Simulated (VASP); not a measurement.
# HfSiO4 (Hafnon): the relaxed cell at several levels, part 4 of 4

How close do the usual functionals, with and without dispersion, come to the cell of HfSiO4 (Hafnon)? The start is a cell from a database of measured crystal structures.

VASP 6.6.1, plane waves and PAW; the level of theory is named at each step.

So far. Step 7 (Relaxation with rev-vdW-DF2): It ends at 10.82 Å³/atom, +0.8 % from the start, with 0.12 GPa left. The conventional cell has a = 6.578 and c = 5.999 Å. Step 8 (Relaxation with BLYP + D3(BJ)): It ends at 10.88 Å³/atom, +1.3 % from the start, with -0.01 GPa left. The conventional cell has a = 6.586 and c = 6.019 Å.

## (9) Relaxation with r2SCAN + D4

This step: r2SCAN with D4; plane waves and PAW (Hf_pv, Si, O) (VASP 6.6.1).

D4 lets the coefficients depend on atomic charges too.

INCAR

```
SYSTEM = HfSiO4
PREC = Accurate
ENCUT = 560
EDIFF = 1E-06
NELM = 100
ISMEAR = -1
SIGMA = 0.05
LREAL = .FALSE.
ALGO = Normal
METAGGA = R2SCAN
IVDW = 13
VDW_S6 = 1
VDW_S8 = 0.6018749
VDW_A1 = 0.51559235
VDW_A2 = 5.77342911
LASPH = .TRUE.
NBANDS = 50
LORBIT = 11
LWAVE = .FALSE.
LCHARG = .FALSE.
KPAR = 8
IBRION = 2
NSW = 60
ISIF = 3
EDIFFG = -0.01
```

POSCAR

```
HfSiO4
1.0
   -3.2862500000      3.2862500000      2.9816000000
    3.2862500000     -3.2862500000      2.9816000000
    3.2862500000      3.2862500000     -2.9816000000
Hf Si O
2 2 8
Direct
    0.7500000000      0.2500000000      0.5000000000
    0.0000000000      0.0000000000      0.0000000000
    0.2500000000      0.7500000000      0.5000000000
    0.5000000000      0.5000000000      0.0000000000
    0.1353000000      0.3198000000      0.8155000000
    0.0698000000      0.7543000000      0.6845000000
    0.5043000000      0.3198000000      0.1845000000
    0.0698000000      0.3853000000      0.3155000000
    0.6147000000      0.9302000000      0.6845000000
    0.6802000000      0.8647000000      0.1845000000
    0.2457000000      0.9302000000      0.3155000000
    0.6802000000      0.4957000000      0.8155000000
```

KPOINTS

```
Automatic mesh
0
Gamma
5 5 5
0 0 0
```

The projector-augmented-wave data sets are Hf_pv, Si and O (PBE family, release 64).

Run with:

```console
> mpirun -np 8 vasp_std
```

Log:

```text
[... set-up lines as in an earlier step ...]
 entering main loop
       N       E                     dE             d eps       ncg     rms          rms(c)
[... 17 cycles as in an earlier step ...]
   1 F= -.19859410E+03 E0= -.19859410E+03  d E =-.198594E+03
[... from here on, the cycles between the ionic steps are left out ...]
   2 F= -.19859341E+03 E0= -.19859341E+03  d E =0.693956E-03
   3 F= -.19860980E+03 E0= -.19860980E+03  d E =-.156977E-01
   4 F= -.19861020E+03 E0= -.19861020E+03  d E =-.393967E-03
   5 F= -.19861022E+03 E0= -.19861022E+03  d E =-.423705E-03
   6 F= -.19861033E+03 E0= -.19861033E+03  d E =-.100046E-03
   7 F= -.19861038E+03 E0= -.19861038E+03  d E =-.151246E-03
[...]
reached required accuracy - stopping structural energy minimisation
```

The job ended after 15 min (8 MPI ranks of AMD EPYC 7R43, shared host; peak memory 3.1 GiB; 1.9 h of CPU time).

From OUTCAR (step 9):

```text
  Edisp (eV):   -0.94633

  Total       0.01031     0.01031    -0.06074     0.00000     0.00000     0.00000
  in kB       0.12956     0.12956    -0.76328     0.00000     0.00000     0.00000
  external pressure =       -0.17 kB  Pullay stress =        0.00 kB

 POSITION                                       TOTAL-FORCE (eV/Angst)
 -----------------------------------------------------------------------------------
      0.00000      3.27088      1.48956         0.000000     -0.000000     -0.000000
      0.00000     -0.00000      0.00000         0.000000     -0.000000      0.000000
      3.27088      0.00000      1.48956         0.000000     -0.000000      0.000000
      0.00000      0.00000      2.97912         0.000000     -0.000000     -0.000000
      3.27088      2.05869     -1.07721         0.000000     -0.002225      0.008540
      4.48306      0.00000      0.41235         0.002225     -0.000000      0.008540
     -0.00000      1.21219      1.90191         0.000000      0.002225      0.008540
      2.05869     -0.00000      0.41235        -0.002225     -0.000000      0.008540
      3.27088      1.21219      2.56677         0.000000      0.002225     -0.008540
      1.21219      0.00000      4.05634         0.002225      0.000000     -0.008540
      3.27088     -1.21219      2.56677         0.000000     -0.002225     -0.008540
      2.05869      3.27088      1.07721        -0.002225     -0.000000     -0.008540
 -----------------------------------------------------------------------------------
    total drift:                                0.000000     -0.000000      0.000000

  FREE ENERGIE OF THE ION-ELECTRON SYSTEM (eV)
  ---------------------------------------------------
  free  energy   TOTEN  =      -198.6103762267 eV

  energy  without entropy=     -198.6103762266  energy(sigma->0) =     -198.61037623

[... 2 parts as in an earlier step ...]

[... 2 further parts left out ...]
[key lines of the parts left out:]
E-fermi :   4.0504
```

It ends at 10.62 Å³/atom, -1.0 % from the start, with -0.02 GPa left. The conventional cell has a = 6.542 and c = 5.958 Å. Against plain r2SCAN, the dispersion term moves a by -0.2 % and c by -0.1 %.

## (10) The cells as a table

This step: relaxed cells at several levels; plane waves and PAW (VASP 6.6.1).

This step runs nothing: it gathers the runs above.

Lengths are those of the conventional cell; cost is the wall time of each run, as given at its step, times its ranks, without the set-up around it. Results by level, by row:

```csv
level,volume (Å³/atom),change from the start (%),a (Å),c (Å),cost (core minutes)
LDA,10.48,-2.4,6.513,5.929,30.3
PBE,10.96,2.2,6.62,6.005,30.4
r2SCAN,10.68,-0.5,6.555,5.964,104
PBE + D3(BJ),10.8,0.6,6.581,5.986,20.8
r2SCAN + rVV10,10.62,-1,6.54,5.961,271
rev-vdW-DF2,10.82,0.8,6.578,5.999,110
BLYP + D3(BJ),10.88,1.3,6.586,6.019,85.1
r2SCAN + D4,10.62,-1,6.542,5.958,116
```

## (11) Summary of results

| Property | Result |
| --- | --- |
| volume, LDA | 10.48 Å³/atom |
| volume, PBE | 10.96 Å³/atom |
| volume, r2SCAN | 10.68 Å³/atom |
| volume, PBE + D3(BJ) | 10.80 Å³/atom |
| volume, r2SCAN + rVV10 | 10.62 Å³/atom |
| volume, rev-vdW-DF2 | 10.82 Å³/atom |
| volume, BLYP + D3(BJ) | 10.88 Å³/atom |
| volume, r2SCAN + D4 | 10.62 Å³/atom |

What this shows: For HfSiO4 (Hafnon) the levels give volumes between 10.48 Å³/atom (LDA) and 10.96 Å³/atom (PBE), a spread of 4.7 %, while the cost of the finished runs spans a factor of 13. Within 1 % of experiment on every length: LDA, PBE, r2SCAN, PBE + D3(BJ), r2SCAN + rVV10, rev-vdW-DF2, BLYP + D3(BJ) and r2SCAN + D4. The nearest, r2SCAN, took 5.0 times the core time of PBE + D3(BJ) and lowers the largest miss from 0.38 to 0.27 %. Thermal and zero-point expansion, often some tenths of a per cent in length, bear on this order: with the measured lengths lowered by an assumed 0.4 % the nearest becomes r2SCAN + D4. The costs hold the number of ionic steps as well as the price of the functional. The closing table has room for seven levels; r2SCAN + D4 stands in the table of levels alone. Adding D3(BJ) to PBE changes the volume by -1.5 % (a by -0.6 % and c by -0.3 %). Adding rVV10 to r2SCAN changes the volume by -0.5 % (a by -0.2 % and c by -0.0 %). Adding D4 to r2SCAN changes the volume by -0.5 % (a by -0.2 % and c by -0.1 %). Within 0.02 Å all end in space group I4_1/amd; the runs can't lower the symmetry of the start. Spin-orbit coupling is left out. Each is a single relaxation on the plane waves of the start cell, so larger changes of volume carry a basis-set error that was not tested here.

Calculation against experiment:

| quantity | measured | LDA | PBE | r2SCAN | PBE + D3(BJ) | r2SCAN + rVV10 | rev-vdW-DF2 | BLYP + D3(BJ) |
| --- | --- | --- | --- | --- | --- | --- | --- | --- |
| lattice constant a (Å) | 6.5725 | 6.513 (-0.9 %) | 6.620 (+0.7 %) | 6.555 (-0.3 %) | 6.581 (+0.1 %) | 6.540 (-0.5 %) | 6.578 (+0.1 %) | 6.586 (+0.2 %) |
| lattice constant c (Å) | 5.9632 | 5.929 (-0.6 %) | 6.005 (+0.7 %) | 5.964 (+0.0 %) | 5.986 (+0.4 %) | 5.961 (-0.0 %) | 5.999 (+0.6 %) | 6.019 (+0.9 %) |

Measured values from arxiv:2003.07546 (2020).

Verdict: For the lattice constant a, of the levels listed nearest comes rev-vdW-DF2 (+0.1 %, good agreement) and farthest LDA (-0.9 %, fair agreement). For the lattice constant c, of the levels listed nearest comes r2SCAN (+0.0 %, good agreement) and farthest BLYP + D3(BJ) (+0.9 %, fair agreement). The grades are ours: good and fair within 0.7 and 1.5 % for the lattice constant a and 0.8 and 2 % for the lattice constant c. Zero-point motion and thermal expansion are not in the computed lattice constants.

[Lines on the potential files, build, host, timing and source positions are cut from VASP's logs without a mark.]

[Logs are printed without paths, hosts, clocks, repeated set-up lines and the standing remarks that a program may print on its own settings, such as how far it seeks lower states.]

[Hosts, paths, dates, database ids (printed as entryN), source tags and the programs' standing remarks are cut or masked in the printed files.]

[A measured line is paired with the nearest computed mode of its activity, which favours agreement.]

[In band tables of VASP the shares of atoms and orbitals are scaled to a sum of 1 inside the atoms' spheres.]
